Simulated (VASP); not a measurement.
# Li3Al2 (P1) in VASP: a series of runs

Runs on Li3Al2. Level: r2SCAN. Tasks: single point.

Program: VASP 6.6.1. These are calculated values, not measurements. Logs are shortened: lines on timing, memory, paths and dates and some standing lists are left out, and cuts for length are marked.

### Step 1. The cell of the first run

The typed cell holds 5 atoms: a = 5.527 Å, b = 5.476 Å, c = 5.518 Å, α = 46.88°, β = 47.98°, γ = 46.28°.

### Step 2. Single point, r2SCAN

Contents of POSCAR:

```
Li3Al2
1.0
    2.1939000000      1.3325700000      4.8951200000
   -2.1300300000      1.2640600000      4.8836600000
   -0.0274000000     -2.5704400000      4.8822700000
Li Al
3 2
Direct
    0.5945200000      0.6005100000      0.5941500000
    0.4009520548      0.4150039283      0.3952166497
    0.0000200000      0.0014400000      0.9966800000
    0.1912000000      0.1924900000      0.2064800000
    0.8031900000      0.8006800000      0.8074300000
```

Contents of INCAR.step1:

```
SYSTEM = Li3Al2
ALGO = Normal
EDIFF = 1E-4
ENCUT = 520
GGA = PE
ISMEAR = 1
LASPH = .True.
LCHARG = .False.
LREAL = .False.
LWAVE = .True.
NBANDS = 16
NELM = 100
PREC = Accurate
SIGMA = 0.15
```

Contents of INCAR.step2:

```
SYSTEM = Li3Al2
ALGO = Normal
EDIFF = 1E-6
ENCUT = 520
ISIF = 2
ISMEAR = 1
ISTART = 1
LASPH = .True.
LCHARG = .False.
LMIXTAU = .True.
LREAL = .False.
LWAVE = .False.
METAGGA = R2SCAN
NBANDS = 16
NELM = 100
PREC = Accurate
SIGMA = 0.15
```

Contents of KPOINTS:

```
k-points
0
Gamma
  4 5 4
  0 0 0
```

Potentials or basis: VASP PAW PBE potentials, release 64 (Li_sv, Al).

Launch:

```
$ cat potpaw_PBE.64/Li_sv/POTCAR potpaw_PBE.64/Al/POTCAR > POTCAR
$ cp INCAR.step1 INCAR
$ mpirun -np 1 vasp_std > vasp.out
$ cp INCAR.step2 INCAR
$ mpirun -np 1 vasp_std > vasp.out
```

OUTCAR:

```text
SYSTEM = Li3Al2
   EDIFF = 1E-6
   ENCUT = 520
   ISIF = 2
   ISMEAR = 1
   ISTART = 1
   LASPH = .True.
   LREAL = .False.
   METAGGA = R2SCAN
   NELM = 100
   PREC = Accurate

 ion  position               nearest neighbor table
   1  0.595  0.601  0.594-   4 2.64   4 2.71   4 2.80
   2  0.401  0.415  0.395-   5 2.72   5 2.72   5 2.72
   3  0.000  0.001  0.997-   5 2.87   4 2.89
   4  0.191  0.192  0.206-   5 2.64   1 2.64   5 2.70   1 2.71   5 2.71   1 2.80   3 2.89
   5  0.803  0.801  0.807-   4 2.64   4 2.70   4 2.71   2 2.72   2 2.72   2 2.72   3 2.87

  LATTYP: Found a triclinic cell.
 ALAT       =     4.3731504775
 B/A-ratio  =     1.5952516011
 C/A-ratio  =     1.0269164720
 COS(alpha) =     0.0050524714
 COS(beta)  =     0.5242338617
 COS(gamma) =     0.6103539089

  Lattice vectors:

 A1 = (   2.1026300000,  -3.8345000000,  -0.0013900000)
 A2 = (   4.2965300000,  -2.5019300000,   4.8937300000)
 A3 = (  -2.2213000000,  -3.9030100000,  -0.0128500000)

Analysis of symmetry for initial positions (statically):
=====================================================================
 Subroutine PRICEL returns:
 Original cell was already a primitive cell.

 Routine SETGRP: Setting up the symmetry group for a
 triclinic supercell.

 Subroutine GETGRP returns: Found  1 space group operations
 (whereof  1 operations were pure point group operations)
 out of a pool of  2 trial point group operations.

The static configuration has the point symmetry C_1 .

Analysis of symmetry for dynamics (positions and initial velocities):
=====================================================================
 Subroutine PRICEL returns:
 Original cell was already a primitive cell.

 Routine SETGRP: Setting up the symmetry group for a
 triclinic supercell.

 Subroutine GETGRP returns: Found  1 space group operations
 (whereof  1 operations were pure point group operations)
 out of a pool of  2 trial point group operations.

The dynamic configuration has the point symmetry C_1 .

 Subroutine INISYM returns: Found  1 space group operations
 (whereof  1 operations are pure point group operations),
 and found     1 'primitive' translations

----------------------------------------------------------------------------------------

                                     Primitive cell

[... 98 lines left out ...]
   EDIFFG = 0.1E-04   stopping-criterion for IOM
   NSW    =      0    number of steps for IOM
   IBRION =     -1    ionic relax: 0-MD 1-quasi-New 2-CG
   NFREE  =      0    steps in history (QN), initial steepest desc. (CG)
   ISIF   =      2    stress and relaxation
   ISYM   =      2    0-nonsym 1-usesym 2-fastsym
   POTIM  = 0.5000    time-step for ionic-motion
   TEBEG  =    0.0;   TEEND  =   0.0 temperature during run
   PSTRESS=    0.0 pullay stress
   NELECT =      15.0000    total number of electrons
   NUPDOWN=      -1.0000    fix difference up-down
   EMIN   =  10.00;   EMAX   =-10.00  energy-range for DOS
   EFERMI =   0.00;   METHOD = LEGACY
   ISMEAR =     1;   SIGMA  =   0.15  broadening in eV -4-tet -1-fermi 0-gaus
   EFERMI_NEDOS =   21; number of points for ismear=-14 and -15
   IALGO  =     38    algorithm
   IMIX   =      4    mixing-type and parameters
     AMIX     =   0.40;   BMIX     =  1.00
     AMIX_MAG =   1.60;   BMIX_MAG =  1.00
  volume/ion in A,a.u.               =      16.35       110.31
  Fermi-wavevector in a.u.,A,eV,Ry     =   0.930345  1.758097 11.776407  0.865541
  Thomas-Fermi vector in A             =   2.056723
   LORBIT       =      0    0 simple, 1 ext, 2 COOP (PROOUT), +10 PAW based schemes
   METAGGA = R2SCAN    functional components
   LHFCALC =     F    Hartree Fock is set to
   AEXX    =    0.0000 exact exchange contribution
   IVDW    =     0    specifies the selected vdW correction
   LEPSILON=     F    determine dielectric tensor
   LRPA    =     F    only Hartree local field effects (RPA)
 non-spin polarized calculation
 Methfessel and Paxton  Order N= 1 SIGMA  =   0.15
  energy-cutoff  :      520.00
  volume of cell :       81.73
 maximum number of plane-waves:      2215
 NGX is ok and might be reduce to    42
   NGX = 21   NGY = 21   NGZ = 21

 number of electron      15.0000000 magnetization

 Free energy of the ion-electron system (eV)
  ---------------------------------------------------
  ext. energy  EPLUGINS =         0.00000000
  ---------------------------------------------------
  free energy    TOTEN  =       -21.53537158 eV

  energy without entropy =      -21.53153569  energy(sigma->0) =      -21.53409295

 E-fermi :   3.6868     XC(G=0):  -9.2010

 val. band max:        3.6865718142   @ k =   0.2500  -0.0000  -0.0000
 cond. band min:       3.7043728994   @ k =   0.2500  -0.0000   0.2500
 fundamental gap:      0.0178010851
 Fermi energy:         3.6868061060

 k-point     1 :       0.0000    0.0000    0.0000
  band No.  band energies     occupation
      1     -44.2927      2.00000
      2     -44.0307      2.00000
      3     -44.0041      2.00000
      4      -4.5265      2.00000
      5       1.8241      2.00000
      6       2.7527      2.00000
[... 433 lines left out ...]
      3     -44.0053      2.00000
      4      -1.9904      2.00000
      5      -1.3907      2.00000
      6       0.8004      2.00000
[... 8 lines left out ...]
     15      11.7690      0.00000
     16      12.2563      0.00000

 [... further k-points ...]

------------------------ aborting loop because EDIFF is reached ----------------------------------------

  FORCE on cell =-STRESS in cart. coord.  units (eV):
  Direction    XX          YY          ZZ          XY          YZ          ZX
  --------------------------------------------------------------------------------------
  -------------------------------------------------------------------------------------
  Total        1.5340687     -0.3784109     -1.6034193     -0.8923331     -0.3071825      0.2059005
  in kB       30.0726333     -7.4180593    -31.4321264    -17.4925722     -6.0217565      4.0363053
  external PRESSURE =      -2.9258508 kB  Pullay stress =       0.0000000 kB

 VOLUME and BASIS-vectors are now :
 -----------------------------------------------------------------------------
  energy-cutoff  :      520.00
  volume of cell :       81.73
      direct lattice vectors                 reciprocal lattice vectors
     2.193900000  1.332570000  4.895120000     0.229102320  0.125602740  0.067413664
    -2.130030000  1.264060000  4.883660000    -0.233555269  0.132696413  0.068551873
    -0.027400000 -2.570440000  4.882270000     0.003916452 -0.258667515  0.068660271

 POSITION                                       TOTAL-FORCE (eV/Angst)
 -----------------------------------------------------------------------------------
      0.00893      0.02409      8.74373         0.047805     -0.088909      0.003366
     -0.01515      0.04301      5.91900         0.081373     -0.100396      0.010102
     -0.03033     -2.56006      4.87319        -0.021576      0.000390      0.019362
      0.00381     -0.03264      2.88409        -0.037060      0.209174     -0.075393
      0.03452      0.00696     11.78405        -0.070543     -0.020258      0.042563
 -----------------------------------------------------------------------------------
    total drift:                                0.016523     -0.011720     -0.000146

  FREE ENERGIE OF THE ION-ELECTRON SYSTEM (eV)
  ---------------------------------------------------
  free  energy   TOTEN  =       -21.5353715793 eV

  energy  without entropy=      -21.5315356905  energy(sigma->0) =      -21.53409295
```

OUTCAR.step1:

```text
SYSTEM = Li3Al2
   EDIFF = 1E-4
   ENCUT = 520
   GGA = PE
   ISMEAR = 1
[... 694 lines left out ...]
     -0.01515      0.04301      5.91900         0.072399     -0.088411     -0.012187
     -0.03033     -2.56006      4.87319        -0.036361      0.010946      0.022944
      0.00381     -0.03264      2.88409        -0.034314      0.191663      0.023121
      0.03452      0.00696     11.78405        -0.064131     -0.014721     -0.055938
 -----------------------------------------------------------------------------------
    total drift:                               -0.000643      0.001081      0.000448

  FREE ENERGIE OF THE ION-ELECTRON SYSTEM (eV)
  ---------------------------------------------------
  free  energy   TOTEN  =       -14.0465445296 eV

  energy  without entropy=      -14.0426239049  energy(sigma->0) =      -14.04523765
```

Run time: 9.3 min. Hardware: 1 thread of AMD EPYC 7R43 (Zen 3), shared host; peak memory 0.24 GiB.

Results:

* Free energy: -21.5354 eV
* Largest force: 0.225 eV/Å
* Band gap on the k mesh: zero (an odd number of electrons rules out a gap without spin polarisation)

Forces on the atoms (eV/Å):
```
Li   0.048 -0.089  0.003
Li   0.081 -0.100  0.010
Li  -0.022  0.000  0.019
Al  -0.037  0.209 -0.075
Al  -0.071 -0.020  0.043
```

Caveat: the k points lie up to 0.42 Å⁻¹ apart, too coarse for converged energies and pressures of a metal; the cutoff is under 1.25 times the usual one of these potentials, so pressure, stress and relaxed cells hold a basis-set (Pulay) error; the PAW data sets were made with another functional, which shifts forces and pressure a little.

### Step 3. Single point, r2SCAN

Edit POSCAR of step 2 so:

```diff
@@ -9,3 +9,3 @@
     0.5945200000      0.6005100000      0.5941500000
-    0.4009520548      0.4150039283      0.3952166497
+    0.3959279452      0.4096960717      0.4055633503
     0.0000200000      0.0014400000      0.9966800000
```

Contents of INCAR.step1:

```
SYSTEM = Li3Al2
PREC     = Accurate       ! precision mode
ENCUT    = 520            ! plane-wave cutoff, eV
ISMEAR   = 1              ! smearing method
SIGMA    = 0.15           ! smearing width, eV
LREAL    = .FALSE.        ! projectors in reciprocal space
LASPH    = .TRUE.         ! aspherical terms in the spheres
NELM     = 60             ! most SCF steps
NBANDS   = 16             ! bands
GGA      = PE             ! functional
ALGO     = Normal         ! electronic algorithm
EDIFF    = 1E-4           ! SCF threshold, eV
LWAVE    = .TRUE.         ! write WAVECAR
LCHARG   = .FALSE.        ! write CHGCAR
```

Contents of INCAR.step2:

```
SYSTEM = Li3Al2
PREC     = Accurate       ! precision mode
ENCUT    = 520            ! plane-wave cutoff, eV
EDIFF    = 1E-6           ! SCF threshold, eV
ISMEAR   = 1              ! smearing method
SIGMA    = 0.15           ! smearing width, eV
LREAL    = .FALSE.        ! projectors in reciprocal space
LASPH    = .TRUE.         ! aspherical terms in the spheres
NELM     = 60             ! most SCF steps
ALGO     = Normal         ! electronic algorithm
ISIF     = 2              ! what is computed and relaxed
LWAVE    = .FALSE.        ! write WAVECAR
LCHARG   = .FALSE.        ! write CHGCAR
METAGGA  = R2SCAN         ! meta-GGA
LMIXTAU  = .TRUE.       
NBANDS   = 16             ! bands
ISTART   = 1
```

Contents of KPOINTS:

```
regular mesh
0
G
  4 5 4
  0 0 0
```

Potentials or basis: VASP PAW PBE potentials, release 64 (Li_sv, Al).

Launch:

```
$ cat potpaw_PBE.64/Li_sv/POTCAR potpaw_PBE.64/Al/POTCAR > POTCAR
$ cp INCAR.step1 INCAR
$ mpirun -np 1 vasp_std > vasp.out
$ cp INCAR.step2 INCAR
$ mpirun -np 1 vasp_std > vasp.out
```

OUTCAR:

```text
SYSTEM = Li3Al2
   PREC = Accurate
   ENCUT = 520
   EDIFF = 1E-6
   ISMEAR = 1
   LREAL = .FALSE.
   LASPH = .TRUE.
   NELM = 60
   ISIF = 2
   METAGGA = R2SCAN
   ISTART = 1

 ion  position               nearest neighbor table
   1  0.595  0.601  0.594-   4 2.64   4 2.71   4 2.80
   2  0.396  0.410  0.406-   5 2.70   5 2.70   5 2.76
   3  0.000  0.001  0.997-   5 2.87   4 2.89
   4  0.191  0.192  0.206-   5 2.64   1 2.64   5 2.70   1 2.71   5 2.71   1 2.80   3 2.89
   5  0.803  0.801  0.807-   4 2.64   2 2.70   2 2.70   4 2.70   4 2.71   2 2.76   3 2.87

  LATTYP: Found a triclinic cell.
 ALAT       =     4.3731504775
 B/A-ratio  =     1.5952516011
 C/A-ratio  =     1.0269164720
 COS(alpha) =     0.0050524714
 COS(beta)  =     0.5242338617
 COS(gamma) =     0.6103539089

  Lattice vectors:

 A1 = (   2.1026300000,  -3.8345000000,  -0.0013900000)
 A2 = (   4.2965300000,  -2.5019300000,   4.8937300000)
 A3 = (  -2.2213000000,  -3.9030100000,  -0.0128500000)

Analysis of symmetry for initial positions (statically):
=====================================================================
[... 183 lines left out ...]
 fundamental gap:      0.0186752080
 Fermi energy:         3.6852028583

 k-point     1 :       0.0000    0.0000    0.0000
  band No.  band energies     occupation
      1     -44.2943      2.00000
      2     -44.0301      2.00000
      3     -44.0027      2.00000
      4      -4.5271      2.00000
      5       1.8236      2.00000
      6       2.7522      2.00000
[... 433 lines left out ...]
      3     -44.0039      2.00000
      4      -1.9915      2.00000
      5      -1.3911      2.00000
      6       0.7997      2.00000
[... 8 lines left out ...]
     15      11.7871      0.00000
     16      12.2322      0.00000

 [... further k-points ...]

------------------------ aborting loop because EDIFF is reached ----------------------------------------

  FORCE on cell =-STRESS in cart. coord.  units (eV):
  Direction    XX          YY          ZZ          XY          YZ          ZX
  --------------------------------------------------------------------------------------
  -------------------------------------------------------------------------------------
  Total        1.5687296     -0.4014427     -1.5993164     -0.8883965     -0.3062064      0.2045844
  in kB       30.7520987     -7.8695564    -31.3516975    -17.4154017     -6.0026210      4.0105063
  external PRESSURE =      -2.8230518 kB  Pullay stress =       0.0000000 kB

 VOLUME and BASIS-vectors are now :
 -----------------------------------------------------------------------------
  energy-cutoff  :      520.00
  volume of cell :       81.73
      direct lattice vectors                 reciprocal lattice vectors
     2.193900000  1.332570000  4.895120000     0.229102320  0.125602740  0.067413664
    -2.130030000  1.264060000  4.883660000    -0.233555269  0.132696413  0.068551873
    -0.027400000 -2.570440000  4.882270000     0.003916452 -0.258667515  0.068660271

 POSITION                                       TOTAL-FORCE (eV/Angst)
 -----------------------------------------------------------------------------------
      0.00893      0.02409      8.74373         0.057802     -0.094901      0.002414
     -0.01515      0.00301      5.91900         0.046339      0.031669      0.009804
     -0.03033     -2.56006      4.87319        -0.011177     -0.040474      0.021667
      0.00381     -0.03264      2.88409        -0.028769      0.197351     -0.077122
      0.03452      0.00696     11.78405        -0.064194     -0.093646      0.043238
 -----------------------------------------------------------------------------------
    total drift:                               -0.022637      0.007836      0.000578

  FREE ENERGIE OF THE ION-ELECTRON SYSTEM (eV)
  ---------------------------------------------------
  free  energy   TOTEN  =       -21.5370795300 eV

  energy  without entropy=      -21.5331999850  energy(sigma->0) =      -21.53578635
```

OSZICAR.step1:

```text
N       E                     dE             d eps       ncg     rms          rms(c)
DAV:   1     0.420569195447E+02    0.42057E+02   -0.52988E+03  1344   0.846E+02
DAV:   2    -0.582650785974E+01   -0.47883E+02   -0.45581E+02  1744   0.186E+02
DAV:   3    -0.138904232655E+02   -0.80639E+01   -0.79590E+01  2560   0.391E+01
DAV:   4    -0.140920402053E+02   -0.20162E+00   -0.20155E+00  1728   0.103E+01
DAV:   5    -0.140990192177E+02   -0.69790E-02   -0.69787E-02  2248   0.146E+00    0.204E+00
DAV:   6    -0.140673892306E+02    0.31630E-01   -0.65484E-03  1752   0.639E-01    0.121E+00
DAV:   7    -0.140478658220E+02    0.19523E-01   -0.13784E-02  2104   0.710E-01    0.180E-01
DAV:   8    -0.140478926959E+02   -0.26874E-04   -0.31358E-03  1744   0.369E-01    0.514E-02
DAV:   9    -0.140478783454E+02    0.14350E-04   -0.11493E-04  1520   0.722E-02
   1 F= -.14047878E+02 E0= -.14046558E+02  d E =-.396178E-02
```

It took 13 min on 1 thread of Intel Xeon 8481C, shared host; peak memory 0.29 GiB.

What came out:

| Quantity | Value |
| --- | --- |
| Free energy | -21.5371 eV |
| Largest force | 0.214 eV/Å |
| Band gap on the k mesh | zero (an odd number of electrons rules out a gap without spin polarisation) |

Forces in eV/Å, atoms in the order of the input:
```
Li   0.058 -0.095  0.002
Li   0.046  0.032  0.010
Li  -0.011 -0.040  0.022
Al  -0.029  0.197 -0.077
Al  -0.064 -0.094  0.043
```

Levels at points of the mesh, in eV from the Fermi level:
```csv
k point,band 4,band 5,band 6,band 7,band 8,band 9,band 10,band 11,band 12,band 13
"(0.00, 0.00, 0.00)",-8.21,-1.86,-0.93,0.64,0.91,1.98,2.12,3.07,4.48,4.75
"(0.50, 0.00, 0.00)",-6.29,-5.11,-1.83,-0.87,1.13,1.41,1.55,1.85,3.48,7.20
"(0.00, 0.00, 0.50)",-6.30,-5.20,-1.90,-0.73,1.03,1.57,1.69,1.92,3.52,7.31
"(0.50, 0.00, 0.50)",-6.07,-4.66,-2.14,-1.88,-1.46,0.97,4.79,5.20,5.45,6.62
```

Caveat: the k points lie up to 0.42 Å⁻¹ apart, too coarse for converged energies and pressures of a metal; the cutoff is under 1.25 times the usual one of these potentials, so pressure, stress and relaxed cells hold a basis-set (Pulay) error; the PAW data sets were made with another functional, which shifts forces and pressure a little.
